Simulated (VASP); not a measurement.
# NbRh (P4/mmm) in VASP: further runs

Runs on NbRh. Level: r2SCAN+D3(BJ). Tasks: single point.

All numbers are computed with VASP 6.6.1; they aren't measurements. Logs are shortened: lines on timing, memory, paths and dates and some standing lists are left out, and cuts for length are marked.

### 1 Starting point

Symmetry: P4/mmm, No. 123, tetragonal system. Conventional cell: a = 2.723 Å, b = 2.723 Å, c = 3.650 Å, α = 90.00°, β = 90.00°, γ = 90.00°. Nb (site symmetry 4/mmm) has 8 Rh at 2.65 Å and 4 Nb at 2.72 Å as nearest neighbours. Rh (site symmetry 4/mmm) is surrounded by 8 Nb at 2.65 Å and 4 Rh at 2.72 Å.

### 2 Single point, r2SCAN+D3(BJ)

POSCAR

```
NbRh
1.0
    2.7234430468      0.0000000000      0.0000000000
    0.0000000000      2.7234430468      0.0000000000
    0.0000000000      0.0000000000      3.6501036471
Nb Rh
1 1
Direct
    0.0000000000      0.0000000000      0.0000000000
    0.5000000000      0.5000000000      0.5000000000
```

INCAR.step1

```
ALGO     = Normal         # electronic algorithm
EDIFF    = 1E-4           # SCF threshold, eV
ENCUT    = 520            # plane-wave cutoff, eV
GGA      = PE             # functional
ISMEAR   = -1             # smearing method
LASPH    = True           # aspherical terms in the spheres
LCHARG   = False          # write CHGCAR
LREAL    = False          # projectors in reciprocal space
LWAVE    = True           # write WAVECAR
NBANDS   = 21             # bands
NELM     = 80             # most SCF steps
PREC     = Accurate       # precision mode
SIGMA    = 0.05           # smearing width, eV
```

INCAR.step2

```
ALGO     = Normal         # electronic algorithm
EDIFF    = 1E-6           # SCF threshold, eV
ENCUT    = 520            # plane-wave cutoff, eV
ISIF     = 2              # what is computed and relaxed
ISMEAR   = -1             # smearing method
ISTART   = 1            
IVDW     = 12             # dispersion correction
LASPH    = True           # aspherical terms in the spheres
LCHARG   = False          # write CHGCAR
LMIXTAU  = True         
LREAL    = False          # projectors in reciprocal space
LWAVE    = False          # write WAVECAR
METAGGA  = R2SCAN         # meta-GGA
NBANDS   = 21             # bands
NELM     = 80             # most SCF steps
PREC     = Accurate       # precision mode
SIGMA    = 0.05           # smearing width, eV
VDW_A1   = 0.49484001   
VDW_A2   = 5.73083694   
VDW_S6   = 1.0          
VDW_S8   = 0.78981345
```

KPOINTS

```
k-points
0
Gamma
  8 8 6
```

Potentials or basis: VASP PAW PBE potentials, release 64 (Nb_sv, Rh_pv).

The run is started by

```bash
> cat potpaw_PBE.64/Nb_sv/POTCAR potpaw_PBE.64/Rh_pv/POTCAR > POTCAR
> cp INCAR.step1 INCAR
> mpirun -np 1 vasp_std > vasp.out
> cp INCAR.step2 INCAR
> mpirun -np 1 vasp_std > vasp.out
```

OUTCAR:

```text
EDIFF = 1E-6
   ENCUT = 520
   ISIF = 2
   ISMEAR = -1
   ISTART = 1
   IVDW = 12
   LASPH = True
   LREAL = False
   METAGGA = R2SCAN
   NELM = 80
   PREC = Accurate
 IVDW          = 12

 ion  position               nearest neighbor table
   1  0.000  0.000  0.000-   2 2.65   2 2.65   2 2.65   2 2.65   2 2.65   2 2.65   2 2.65   2 2.65

   2  0.500  0.500  0.500-   1 2.65   1 2.65   1 2.65   1 2.65   1 2.65   1 2.65   1 2.65   1 2.65

  LATTYP: Found a simple tetragonal cell.
 ALAT       =     2.7234430468
 C/A-ratio  =     1.3402533427

  Lattice vectors:

 A1 = (   2.7234430468,   0.0000000000,   0.0000000000)
 A2 = (   0.0000000000,   2.7234430468,   0.0000000000)
 A3 = (   0.0000000000,   0.0000000000,   3.6501036471)

Analysis of symmetry for initial positions (statically):
=====================================================================
 Subroutine PRICEL returns:
 Original cell was already a primitive cell.

 Routine SETGRP: Setting up the symmetry group for a
 simple tetragonal supercell.

 Subroutine GETGRP returns: Found 16 space group operations
 (whereof 16 operations were pure point group operations)
 out of a pool of 16 trial point group operations.

The static configuration has the point symmetry D_4h.

Analysis of symmetry for dynamics (positions and initial velocities):
=====================================================================
 Subroutine PRICEL returns:
 Original cell was already a primitive cell.

 Routine SETGRP: Setting up the symmetry group for a
 simple tetragonal supercell.

 Subroutine GETGRP returns: Found 16 space group operations
 (whereof 16 operations were pure point group operations)
 out of a pool of 16 trial point group operations.

The dynamic configuration has the point symmetry D_4h.

 Subroutine INISYM returns: Found 16 space group operations
 (whereof 16 operations are pure point group operations),
 and found     1 'primitive' translations

----------------------------------------------------------------------------------------

                                     Primitive cell

  volume of cell :      27.0733

  direct lattice vectors                    reciprocal lattice vectors
     2.723443047  0.000000000  0.000000000     0.367182270  0.000000000  0.000000000
     0.000000000  2.723443047  0.000000000     0.000000000  0.367182270  0.000000000
     0.000000000  0.000000000  3.650103647     0.000000000  0.000000000  0.273964823

  length of vectors
     2.723443047  2.723443047  3.650103647     0.367182270  0.367182270  0.273964823

  position of ions in fractional coordinates (direct lattice)
[... 79 lines left out ...]
   EDIFF  = 0.1E-05   stopping-criterion for ELM
   LREAL  =      F    real-space projection
   EDIFFG = 0.1E-04   stopping-criterion for IOM
   NSW    =      0    number of steps for IOM
   IBRION =     -1    ionic relax: 0-MD 1-quasi-New 2-CG
   NFREE  =      0    steps in history (QN), initial steepest desc. (CG)
   ISIF   =      2    stress and relaxation
   ISYM   =      2    0-nonsym 1-usesym 2-fastsym
   POTIM  = 0.5000    time-step for ionic-motion
   TEBEG  =    0.0;   TEEND  =   0.0 temperature during run
   PSTRESS=    0.0 pullay stress
   NELECT =      28.0000    total number of electrons
   NUPDOWN=      -1.0000    fix difference up-down
   EMIN   =  10.00;   EMAX   =-10.00  energy-range for DOS
   EFERMI =   0.00;   METHOD = LEGACY
   ISMEAR =    -1;   SIGMA  =   0.05  broadening in eV -4-tet -1-fermi 0-gaus
   EFERMI_NEDOS =   21; number of points for ismear=-14 and -15
   IALGO  =     38    algorithm
   IMIX   =      4    mixing-type and parameters
     AMIX     =   0.40;   BMIX     =  1.00
     AMIX_MAG =   1.60;   BMIX_MAG =  1.00
  volume/ion in A,a.u.               =      13.54        91.35
  Fermi-wavevector in a.u.,A,eV,Ry     =   1.655568  3.128569 37.292263  2.740904
  Thomas-Fermi vector in A             =   2.743641
   LORBIT       =      0    0 simple, 1 ext, 2 COOP (PROOUT), +10 PAW based schemes
   METAGGA = R2SCAN    functional components
   LHFCALC =     F    Hartree Fock is set to
   AEXX    =    0.0000 exact exchange contribution
   IVDW    =    12    specifies the selected vdW correction
   LEPSILON=     F    determine dielectric tensor
   LRPA    =     F    only Hartree local field effects (RPA)
 non-spin polarized calculation
  energy-cutoff  :      520.00
  volume of cell :       27.07
 maximum number of plane-waves:       746
   NGX = 11   NGY = 11   NGZ = 13

 number of electron      28.0000004 magnetization

 Free energy of the ion-electron system (eV)
  ---------------------------------------------------
  ext. energy  EPLUGINS =         0.00000000
  ---------------------------------------------------
  free energy    TOTEN  =       -49.35750140 eV

  energy without entropy =      -49.34623693  energy(sigma->0) =      -49.35186917

 E-fermi :  14.2306     XC(G=0): -15.3916

 val. band max:       14.1532826859   @ k =   0.3750   0.1250   0.1667
 cond. band min:      14.2401846997   @ k =   0.3750   0.1250   0.0000
 fundamental gap:      0.0869020139
 Fermi energy:        14.2306030623

 k-point     1 :       0.0000    0.0000    0.0000
  band No.  band energies     occupation
      1     -42.3054      2.00000
      2     -34.0381      2.00000
      3     -33.6796      2.00000
      4     -33.6796      2.00000
      5     -17.6784      2.00000
      6     -16.9120      2.00000
[... 565 lines left out ...]
     20      27.4045      0.00000
     21      29.5358      0.00000

 [... further k-points ...]

------------------------ aborting loop because EDIFF is reached ----------------------------------------

 Edisp (eV)   -0.76528

 E8    (eV) :    -0.2871

  FORCE on cell =-STRESS in cart. coord.  units (eV):
  Direction    XX          YY          ZZ          XY          YZ          ZX
  --------------------------------------------------------------------------------------
  -------------------------------------------------------------------------------------
  Total       6.88925     6.88925     7.53311     0.00000     0.00000    -0.00000
  in kB     407.70027   407.70027   445.80308     0.00000     0.00000    -0.00000
  external pressure =      420.40 kB  Pullay stress =        0.00 kB

 VOLUME and BASIS-vectors are now :
 -----------------------------------------------------------------------------
  energy-cutoff  :      520.00
  volume of cell :       27.07
      direct lattice vectors                 reciprocal lattice vectors
     2.723443047  0.000000000  0.000000000     0.367182270  0.000000000  0.000000000
     0.000000000  2.723443047  0.000000000     0.000000000  0.367182270  0.000000000
     0.000000000  0.000000000  3.650103647     0.000000000  0.000000000  0.273964823

 POSITION                                       TOTAL-FORCE (eV/Angst)
 -----------------------------------------------------------------------------------
      0.00000      0.00000      0.00000         0.000000      0.000000      0.000000
      1.36172      1.36172      1.82505         0.000000      0.000000      0.000000
 -----------------------------------------------------------------------------------
    total drift:                               -0.000000      0.000000      0.000000

  FREE ENERGIE OF THE ION-ELECTRON SYSTEM (eV)
  ---------------------------------------------------
  free  energy   TOTEN  =       -50.1227822040 eV

  energy  without entropy=      -50.1115177328  energy(sigma->0) =      -50.11714997
```

OUTCAR.step1:

```text
EDIFF = 1E-4
   ENCUT = 520
   GGA = PE
   ISMEAR = -1
   LASPH = True
[... 799 lines left out ...]
      0.00000      0.00000      0.00000         0.000000      0.000000      0.000000
      1.36172      1.36172      1.82505         0.000000      0.000000      0.000000
 -----------------------------------------------------------------------------------
    total drift:                               -0.000000      0.000000      0.000000

  FREE ENERGIE OF THE ION-ELECTRON SYSTEM (eV)
  ---------------------------------------------------
  free  energy   TOTEN  =       -17.7060486166 eV

  energy  without entropy=      -17.6948279669  energy(sigma->0) =      -17.70043829
```

Run time: 62 s. Hardware: 1 thread of Intel Xeon 6975P-C (Granite Rapids), shared host; peak memory 0.17 GiB.

What came out:

```yaml
Free_energy: -50.1228 eV
Pressure: 42.0 GPa
Band_gap_on_the_k_mesh: none (metal or under the smearing width)
Dispersion_energy_per_atom: -0.383 eV
```

Caveat: the pressure on the cell as given is tens of GPa; the PAW data sets were made with another functional, which shifts forces and pressure a little; pairwise dispersion overbinds metals, which lowers pressure and volume.

### 3 Single point, r2SCAN+D3(BJ)

This run uses another cell than the first one, of 14.15 Å³/atom, 1.045 times its volume.

POSCAR

```
NbRh
1.0
    2.7640974441      0.0000000000      0.0000000000
    0.0000000000      2.7640974441      0.0000000000
    0.0000000000      0.0000000000      3.7045908391
Nb Rh
1 1
Direct
    0.0000000000      0.0000000000      0.0000000000
    0.5000000000      0.5000000000      0.5000000000
```

INCAR.step1

```
SYSTEM = NbRh
PREC = Accurate
ENCUT = 520
ISMEAR = -1
SIGMA = 0.05
LREAL = .FALSE.
LASPH = .TRUE.
NELM = 60
NBANDS = 21
GGA = PE
ALGO = Normal
EDIFF = 1E-4
LWAVE = .TRUE.
LCHARG = .FALSE.
```

INCAR.step2

```
SYSTEM = NbRh
PREC = Accurate
ENCUT = 520
EDIFF = 1E-6
ISMEAR = -1
SIGMA = 0.05
LREAL = .FALSE.
LASPH = .TRUE.
NELM = 60
ALGO = Normal
ISIF = 2
LWAVE = .FALSE.
LCHARG = .FALSE.
METAGGA = R2SCAN
LMIXTAU = .TRUE.
IVDW = 12
VDW_S6 = 1.0
VDW_S8 = 0.78981345
VDW_A1 = 0.49484001
VDW_A2 = 5.73083694
NBANDS = 21
ISTART = 1
```

KPOINTS

```
regular mesh
0
G
  8 8 6
  0 0 0
```

Potentials or basis: VASP PAW PBE potentials, release 64 (Nb_sv, Rh_pv).

The run is started by

```bash
> cat potpaw_PBE.64/Nb_sv/POTCAR potpaw_PBE.64/Rh_pv/POTCAR > POTCAR
> cp INCAR.step1 INCAR
> mpirun -np 1 vasp_std > vasp.out
> cp INCAR.step2 INCAR
> mpirun -np 1 vasp_std > vasp.out
```

OUTCAR:

```text
SYSTEM = NbRh
   PREC = Accurate
   ENCUT = 520
   EDIFF = 1E-6
   ISMEAR = -1
   LREAL = .FALSE.
   LASPH = .TRUE.
   NELM = 60
   ISIF = 2
   METAGGA = R2SCAN
   IVDW = 12
   ISTART = 1
 IVDW          = 12

 ion  position               nearest neighbor table
   1  0.000  0.000  0.000-   2 2.69   2 2.69   2 2.69   2 2.69   2 2.69   2 2.69   2 2.69   2 2.69

   2  0.500  0.500  0.500-   1 2.69   1 2.69   1 2.69   1 2.69   1 2.69   1 2.69   1 2.69   1 2.69

  LATTYP: Found a simple tetragonal cell.
[... 770 lines left out ...]

 Edisp (eV)   -0.73171

 E8    (eV) :    -0.2746

  FORCE on cell =-STRESS in cart. coord.  units (eV):
  Direction    XX          YY          ZZ          XY          YZ          ZX
  --------------------------------------------------------------------------------------
  -------------------------------------------------------------------------------------
  Total       4.33474     4.33474     4.69859     0.00000    -0.00000     0.00000
  in kB     245.37294   245.37294   265.96934     0.00000    -0.00000     0.00000
  external pressure =      252.24 kB  Pullay stress =        0.00 kB

 VOLUME and BASIS-vectors are now :
 -----------------------------------------------------------------------------
  energy-cutoff  :      520.00
  volume of cell :       28.30
      direct lattice vectors                 reciprocal lattice vectors
     2.764097444  0.000000000  0.000000000     0.361781746  0.000000000  0.000000000
     0.000000000  2.764097444  0.000000000     0.000000000  0.361781746  0.000000000
     0.000000000  0.000000000  3.704590839     0.000000000  0.000000000  0.269935343

 POSITION                                       TOTAL-FORCE (eV/Angst)
 -----------------------------------------------------------------------------------
      0.00000      0.00000      0.00000         0.000000      0.000000      0.000000
      1.38205      1.38205      1.85230         0.000000      0.000000      0.000000
 -----------------------------------------------------------------------------------
    total drift:                                0.000000      0.000000     -0.000000

  FREE ENERGIE OF THE ION-ELECTRON SYSTEM (eV)
  ---------------------------------------------------
  free  energy   TOTEN  =       -50.3793137668 eV

  energy  without entropy=      -50.3664021863  energy(sigma->0) =      -50.37285798
```

It took 48 s on 1 thread of Intel Xeon 6975P-C (Granite Rapids), shared host; peak memory 0.17 GiB.

What came out:

```
Free energy                : -50.3793 eV
Pressure                   : 25.2 GPa
Band gap on the k mesh     : none (metal or under the smearing width)
Dispersion energy per atom : -0.366 eV
```

Levels at points of the mesh, in eV from the Fermi level:
```tsv
k point	band 10	band 11	band 12	band 13	band 14	band 15	band 16	band 17	band 18	band 19
(0.00, 0.00, 0.00)	-5.90	-2.67	-2.67	-1.13	-0.82	1.45	4.85	4.85	5.19	5.19
(0.50, 0.00, 0.00)	-3.53	-3.22	-2.17	-1.87	-1.75	-1.57	1.47	3.19	3.23	8.33
(0.50, 0.50, 0.00)	-5.79	-5.79	0.78	1.72	3.91	3.91	4.31	4.31	4.53	6.90
(0.00, 0.00, 0.50)	-4.73	-3.00	-1.81	-1.81	-1.61	-0.63	1.64	2.21	2.21	4.76
(0.50, 0.00, 0.50)	-3.00	-2.82	-2.81	-0.50	1.26	1.30	1.95	3.78	4.83	4.99
(0.50, 0.50, 0.50)	-3.69	-3.69	-2.24	-2.24	-1.53	0.78	3.27	6.92	9.93	11.93
```

Caveat: so large a pressure means that the cell lies far from this level's equilibrium, or that cutoff or potentials fall short; the potentials were made for another functional, which shifts forces and pressure; pairwise dispersion overbinds metals, which lowers pressure and volume.
